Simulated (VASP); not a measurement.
# ZnIn2O4 (Fd-3m) in VASP: notebook

The runs below take ZnIn2O4 through single point, with PBEsol.

Program: VASP 6.6.1. These are calculated values, not measurements. Logs are shortened: lines on timing, memory, paths and dates and some standing lists are left out, and cuts for length are marked.

### 1 The cell of the first run

The structure is cubic, space group Fd-3m (No. 227). The conventional cell has a = 9.210 Å, b = 9.210 Å, c = 9.210 Å, α = 90.00°, β = 90.00°, γ = 90.00°. Within 2.8 Å of Zn (site symmetry -43m) lie 4 O at 2.11 Å. In (site symmetry -3m) has 6 O at 2.23 Å within 3.0 Å. Within 2.8 Å of O (site symmetry 3m) lie 1 Zn at 2.11 Å and 3 In at 2.23 Å.

### 2 Single point, PBEsol (13.95 Å³/atom)

File INCAR:

```
SYSTEM = ZnIn2O4
PREC = Accurate
ENCUT = 520
EDIFF = 1E-6
ISMEAR = 0
SIGMA = 0.02
LREAL = .FALSE.
LASPH = .TRUE.
NELM = 100
ALGO = Normal
ISIF = 2
LWAVE = .FALSE.
LCHARG = .FALSE.
GGA = PS
NBANDS = 75
```

File KPOINTS:

```
Automatic mesh
0
G
  6 6 6
  0 0 0
```

File POSCAR:

```
ZnIn2O4
1.0
    0.0000000000      4.6050724288      4.6050724288
    4.6050724288      0.0000000000      4.6050724288
    4.6050724288      4.6050724288      0.0000000000
Zn In O
2 4 8
Direct
    0.2500000000      0.2500000000      0.2500000000
    0.0000000000      0.0000000000      0.0000000000
    0.6250000000      0.6250000000      0.1250000000
    0.6250000000      0.1250000000      0.6250000000
    0.1250000000      0.6250000000      0.6250000000
    0.6250000000      0.6250000000      0.6250000000
    0.3825708335      0.3825708335      0.3825708335
    0.8522874994      0.3825708335      0.3825708335
    0.3825708335      0.8522874994      0.3825708335
    0.3825708335      0.3825708335      0.8522874994
    0.8674291665      0.8674291665      0.3977125006
    0.8674291665      0.3977125006      0.8674291665
    0.8674291665      0.8674291665      0.8674291665
    0.3977125006      0.8674291665      0.8674291665
```

Potentials or basis: VASP PAW PBE potentials, release 64 (Zn, In_d, O).

The run is started by

```bash
$ cat potpaw_PBE.64/Zn/POTCAR potpaw_PBE.64/In_d/POTCAR potpaw_PBE.64/O/POTCAR > POTCAR
$ mpirun -np 1 vasp_std > vasp.out
```

OUTCAR:

```text
SYSTEM = ZnIn2O4
   PREC = Accurate
   ENCUT = 520
   EDIFF = 1E-6
   ISMEAR = 0
   LREAL = .FALSE.
   LASPH = .TRUE.
   NELM = 100
   ISIF = 2
   GGA = PS

 ion  position               nearest neighbor table
   1  0.250  0.250  0.250-   7 2.11   8 2.11   9 2.11  10 2.11
   2  0.000  0.000  0.000-  13 2.11  12 2.11  11 2.11  14 2.11
   3  0.625  0.625  0.125-   8 2.23   9 2.23  12 2.23  14 2.23  13 2.23   7 2.23   6 3.26   4 3.26
                             5 3.26   6 3.26   4 3.26   5 3.26
   4  0.625  0.125  0.625-   8 2.23  10 2.23  11 2.23  14 2.23  13 2.23   7 2.23   6 3.26   3 3.26
                             3 3.26   5 3.26   6 3.26   5 3.26
   5  0.125  0.625  0.625-   9 2.23  10 2.23  11 2.23  12 2.23   7 2.23  13 2.23   6 3.26   3 3.26
                             4 3.26   3 3.26   4 3.26   6 3.26
   6  0.625  0.625  0.625-   8 2.23   9 2.23  12 2.23  14 2.23  10 2.23  11 2.23   3 3.26   4 3.26
                             5 3.26   3 3.26   4 3.26   5 3.26
   7  0.383  0.383  0.383-   1 2.11   3 2.23   4 2.23   5 2.23
   8  0.852  0.383  0.383-   1 2.11   3 2.23   4 2.23   6 2.23
   9  0.383  0.852  0.383-   1 2.11   3 2.23   5 2.23   6 2.23
  10  0.383  0.383  0.852-   1 2.11   4 2.23   5 2.23   6 2.23
  11  0.867  0.867  0.398-   2 2.11   4 2.23   5 2.23   6 2.23
  12  0.867  0.398  0.867-   2 2.11   3 2.23   5 2.23   6 2.23
  13  0.867  0.867  0.867-   2 2.11   3 2.23   4 2.23   5 2.23
  14  0.398  0.867  0.867-   2 2.11   3 2.23   4 2.23   6 2.23

  LATTYP: Found a face centered cubic cell.
 ALAT       =     9.2101448576

  Lattice vectors:

 A1 = (   0.0000000000,   4.6050724288,   4.6050724288)
 A2 = (   4.6050724288,   0.0000000000,   4.6050724288)
 A3 = (   4.6050724288,   4.6050724288,   0.0000000000)

Analysis of symmetry for initial positions (statically):
=====================================================================
 Subroutine PRICEL returns:
 Original cell was already a primitive cell.

 Routine SETGRP: Setting up the symmetry group for a
 face centered cubic supercell.

 Subroutine GETGRP returns: Found 48 space group operations
 (whereof 24 operations were pure point group operations)
 out of a pool of 48 trial point group operations.

The static configuration has the point symmetry T_d .
 The point group associated with its full space group is O_h .

Analysis of symmetry for dynamics (positions and initial velocities):
=====================================================================
 Subroutine PRICEL returns:
 Original cell was already a primitive cell.

 Routine SETGRP: Setting up the symmetry group for a
 face centered cubic supercell.

 Subroutine GETGRP returns: Found 48 space group operations
 (whereof 24 operations were pure point group operations)
 out of a pool of 48 trial point group operations.

The dynamic configuration has the point symmetry T_d .
 The point group associated with its full space group is O_h .

 Subroutine INISYM returns: Found 48 space group operations
 (whereof 24 operations are pure point group operations),
 and found     1 'primitive' translations

----------------------------------------------------------------------------------------

                                     Primitive cell

  volume of cell :     195.3167

  direct lattice vectors                    reciprocal lattice vectors
     0.000000000  4.605072429  4.605072429    -0.108575925  0.108575925  0.108575925
     4.605072429  0.000000000  4.605072429     0.108575925 -0.108575925  0.108575925
     4.605072429  4.605072429  0.000000000     0.108575925  0.108575925 -0.108575925

  length of vectors
     6.512555885  6.512555885  6.512555885     0.188059019  0.188059019  0.188059019

  position of ions in fractional coordinates (direct lattice)
     0.250000000  0.250000000  0.250000000
     0.000000000  0.000000000  0.000000000
     0.625000000  0.625000000  0.125000000
     0.625000000  0.125000000  0.625000000
     0.125000000  0.625000000  0.625000000
     0.625000000  0.625000000  0.625000000
     0.382570833  0.382570833  0.382570833
     0.852287499  0.382570833  0.382570833
     0.382570833  0.852287499  0.382570833
     0.382570833  0.382570833  0.852287499
     0.867429167  0.867429167  0.397712501
     0.867429167  0.397712501  0.867429167
     0.867429167  0.867429167  0.867429167
     0.397712501  0.867429167  0.867429167

[... 30 lines left out ...]
     0.018095988  0.018095988 -0.018095988     0.000000000  0.000000000  0.166666667

  Length of vectors
     0.031343170  0.031343170  0.031343170

  Shift w.r.t. Gamma in fractional coordinates (k-lattice)
     0.000000000  0.000000000  0.000000000

 Subroutine IBZKPT returns following result:
 ===========================================

 Found     16 irreducible k-points:

 Following reciprocal coordinates:
            Coordinates               Weight
  0.000000  0.000000  0.000000      1.000000
  0.166667  0.000000  0.000000      8.000000
  0.333333  0.000000  0.000000      8.000000
  0.500000  0.000000  0.000000      4.000000
  0.166667  0.166667  0.000000      6.000000
  0.333333  0.166667  0.000000     24.000000
[... 8 lines left out ...]
 -0.333333  0.333333  0.166667     24.000000
 -0.333333  0.500000  0.166667     12.000000
   k-points           NKPTS =     16   k-points in BZ     NKDIM =     16   number of bands    NBANDS=     75
   number of dos      NEDOS =    301   number of ions     NIONS =     14
   total plane-waves  NPLWV = 110592
   dimension x,y,z NGX =    48 NGY =   48 NGZ =   48
   dimension x,y,z NGXF=    96 NGYF=   96 NGZF=   96
   ions per type =               2   4   8
   NGX,Y,Z   is equivalent  to a cutoff of  12.25, 12.25, 12.25 a.u.
   NGXF,Y,Z  is equivalent  to a cutoff of  24.51, 24.51, 24.51 a.u.
 SYSTEM =  ZnIn2O4
   PREC   = accura    normal or accurate (medium, high low for compatibility)
   ISTART =      0    job   : 0-new  1-cont  2-samecut
   ICHARG =      2    charge: 1-file 2-atom 10-const
   ISPIN  =      1    spin polarized calculation?
   LNONCOLLINEAR =      F non collinear calculations
   LSORBIT =      F    spin-orbit coupling
   LASPH  =      T    aspherical Exc in radial PAW
   ENCUT  =  520.0 eV  38.22 Ry    6.18 a.u.  12.11 12.11 12.11*2*pi/ulx,y,z
   NELM   =    100;   NELMIN=  2; NELMDL= -5     # of ELM steps
   EDIFF  = 0.1E-05   stopping-criterion for ELM
   LREAL  =      F    real-space projection
   EDIFFG = 0.1E-04   stopping-criterion for IOM
   NSW    =      0    number of steps for IOM
   IBRION =     -1    ionic relax: 0-MD 1-quasi-New 2-CG
   NFREE  =      0    steps in history (QN), initial steepest desc. (CG)
   ISIF   =      2    stress and relaxation
   ISYM   =      2    0-nonsym 1-usesym 2-fastsym
   POTIM  = 0.5000    time-step for ionic-motion
   TEBEG  =    0.0;   TEEND  =   0.0 temperature during run
   PSTRESS=    0.0 pullay stress
   NELECT =     124.0000    total number of electrons
   NUPDOWN=      -1.0000    fix difference up-down
   EMIN   =  10.00;   EMAX   =-10.00  energy-range for DOS
   EFERMI =   0.00;   METHOD = LEGACY
   ISMEAR =     0;   SIGMA  =   0.02  broadening in eV -4-tet -1-fermi 0-gaus
   EFERMI_NEDOS =   21; number of points for ismear=-14 and -15
   IALGO  =     38    algorithm
   IMIX   =      4    mixing-type and parameters
     AMIX     =   0.40;   BMIX     =  1.00
     AMIX_MAG =   1.60;   BMIX_MAG =  1.00
  volume/ion in A,a.u.               =      13.95        94.15
  Fermi-wavevector in a.u.,A,eV,Ry     =   1.407026  2.658894 26.935773  1.979723
  Thomas-Fermi vector in A             =   2.529327
   LORBIT       =      0    0 simple, 1 ext, 2 COOP (PROOUT), +10 PAW based schemes
   GGA     = PS    functional components
   LHFCALC =     F    Hartree Fock is set to
   AEXX    =    0.0000 exact exchange contribution
   IVDW    =     0    specifies the selected vdW correction
   LEPSILON=     F    determine dielectric tensor
   LRPA    =     F    only Hartree local field effects (RPA)
 non-spin polarized calculation
 Gauss-broadening in eV      SIGMA  =   0.02
  energy-cutoff  :      520.00
  volume of cell :      195.32
 maximum number of plane-waves:      5290
   NGX = 25   NGY = 25   NGZ = 25

 number of electron     124.0000040 magnetization

 Free energy of the ion-electron system (eV)
  ---------------------------------------------------
  ext. energy  EPLUGINS =         0.00000000
  ---------------------------------------------------
  free energy    TOTEN  =       -77.98992975 eV

  energy without entropy =      -77.98992975  energy(sigma->0) =      -77.98992975

 E-fermi :   3.0540     XC(G=0): -10.7549

 val. band max:        2.9153708440   @ k =   0.5000   0.0000   0.0000
 cond. band min:       3.7737599111   @ k =   0.0000   0.0000   0.0000
 fundamental gap:      0.8583890671
 Fermi energy:         3.0539674114

 k-point     1 :       0.0000    0.0000    0.0000
  band No.  band energies     occupation
      1     -14.1071      2.00000
      2     -13.5464      2.00000
      3     -13.5464      2.00000
      4     -13.5464      2.00000
      5     -13.2439      2.00000
      6     -13.0813      2.00000
[... 1221 lines left out ...]
     73      11.7925      0.00000
     74      11.7926      0.00000
 [bands above 74 left out]

------------------------ aborting loop because EDIFF is reached ----------------------------------------

  FORCE on cell =-STRESS in cart. coord.  units (eV):
  Direction    XX          YY          ZZ          XY          YZ          ZX
  --------------------------------------------------------------------------------------
  -------------------------------------------------------------------------------------
  Total      -13.4150219    -13.4150219    -13.4150219     -0.0000000     -0.0000000      0.0000000
  in kB     -110.0430391   -110.0430391   -110.0430391     -0.0000000     -0.0000000      0.0000000
  external PRESSURE =    -110.0430391 kB  Pullay stress =       0.0000000 kB

 VOLUME and BASIS-vectors are now :
 -----------------------------------------------------------------------------
  energy-cutoff  :      520.00
  volume of cell :      195.32
      direct lattice vectors                 reciprocal lattice vectors
     0.000000000  4.605072429  4.605072429    -0.108575925  0.108575925  0.108575925
     4.605072429  0.000000000  4.605072429     0.108575925 -0.108575925  0.108575925
     4.605072429  4.605072429  0.000000000     0.108575925  0.108575925 -0.108575925

 POSITION                                       TOTAL-FORCE (eV/Angst)
 -----------------------------------------------------------------------------------
      2.30254      2.30254      2.30254        -0.000000     -0.000000     -0.000000
      0.00000      0.00000      0.00000        -0.000000     -0.000000     -0.000000
      3.45380      3.45380      5.75634        -0.000000     -0.000000     -0.000000
      3.45380      5.75634      3.45380        -0.000000     -0.000000     -0.000000
      5.75634      3.45380      3.45380        -0.000000     -0.000000     -0.000000
      5.75634      5.75634      5.75634        -0.000000     -0.000000     -0.000000
      3.52353      3.52353      3.52353        -0.007526     -0.007526     -0.007526
      3.52353      5.68661      5.68661        -0.007526      0.007526      0.007526
      5.68661      3.52353      5.68661         0.007526     -0.007526      0.007526
      5.68661      5.68661      3.52353         0.007526      0.007526     -0.007526
      5.82607      5.82607      7.98915        -0.007526     -0.007526      0.007526
      5.82607      7.98915      5.82607        -0.007526      0.007526     -0.007526
      7.98915      7.98915      7.98915         0.007526      0.007526      0.007526
      7.98915      5.82607      5.82607         0.007526     -0.007526     -0.007526
 -----------------------------------------------------------------------------------
    total drift:                                0.000000      0.000000      0.000000

  FREE ENERGIE OF THE ION-ELECTRON SYSTEM (eV)
  ---------------------------------------------------
  free  energy   TOTEN  =       -77.9899297545 eV

  energy  without entropy=      -77.9899297545  energy(sigma->0) =      -77.98992975
```

Run time: 7.6 min. Hardware: 1 thread of Oxide Virtual Turin-like, shared host; peak memory 0.39 GiB.

What came out:

```
Free energy            : -77.9899 eV
Pressure               : -11.0 GPa
Largest force          : 0.013 eV/Å
Band gap on the k mesh : 0.86 eV (least direct gap 0.87 eV)
```

Forces on the atoms (eV/Å):
```
Zn   0.000  0.000  0.000
Zn   0.000  0.000  0.000
In   0.000  0.000  0.000
In   0.000  0.000  0.000
In   0.000  0.000  0.000
In   0.000  0.000  0.000
O   -0.008 -0.008 -0.008
O   -0.008  0.008  0.008
O    0.008 -0.008  0.008
O    0.008  0.008 -0.008
O   -0.008 -0.008  0.008
O   -0.008  0.008 -0.008
O    0.008  0.008  0.008
O    0.008 -0.008 -0.008
```

Caveat: the cell stands under tension; the PAW data sets were made with another functional, which shifts forces and pressure a little; spin-orbit coupling is left out, which moves the levels of the heavy elements.

[end of part 1 of 2]
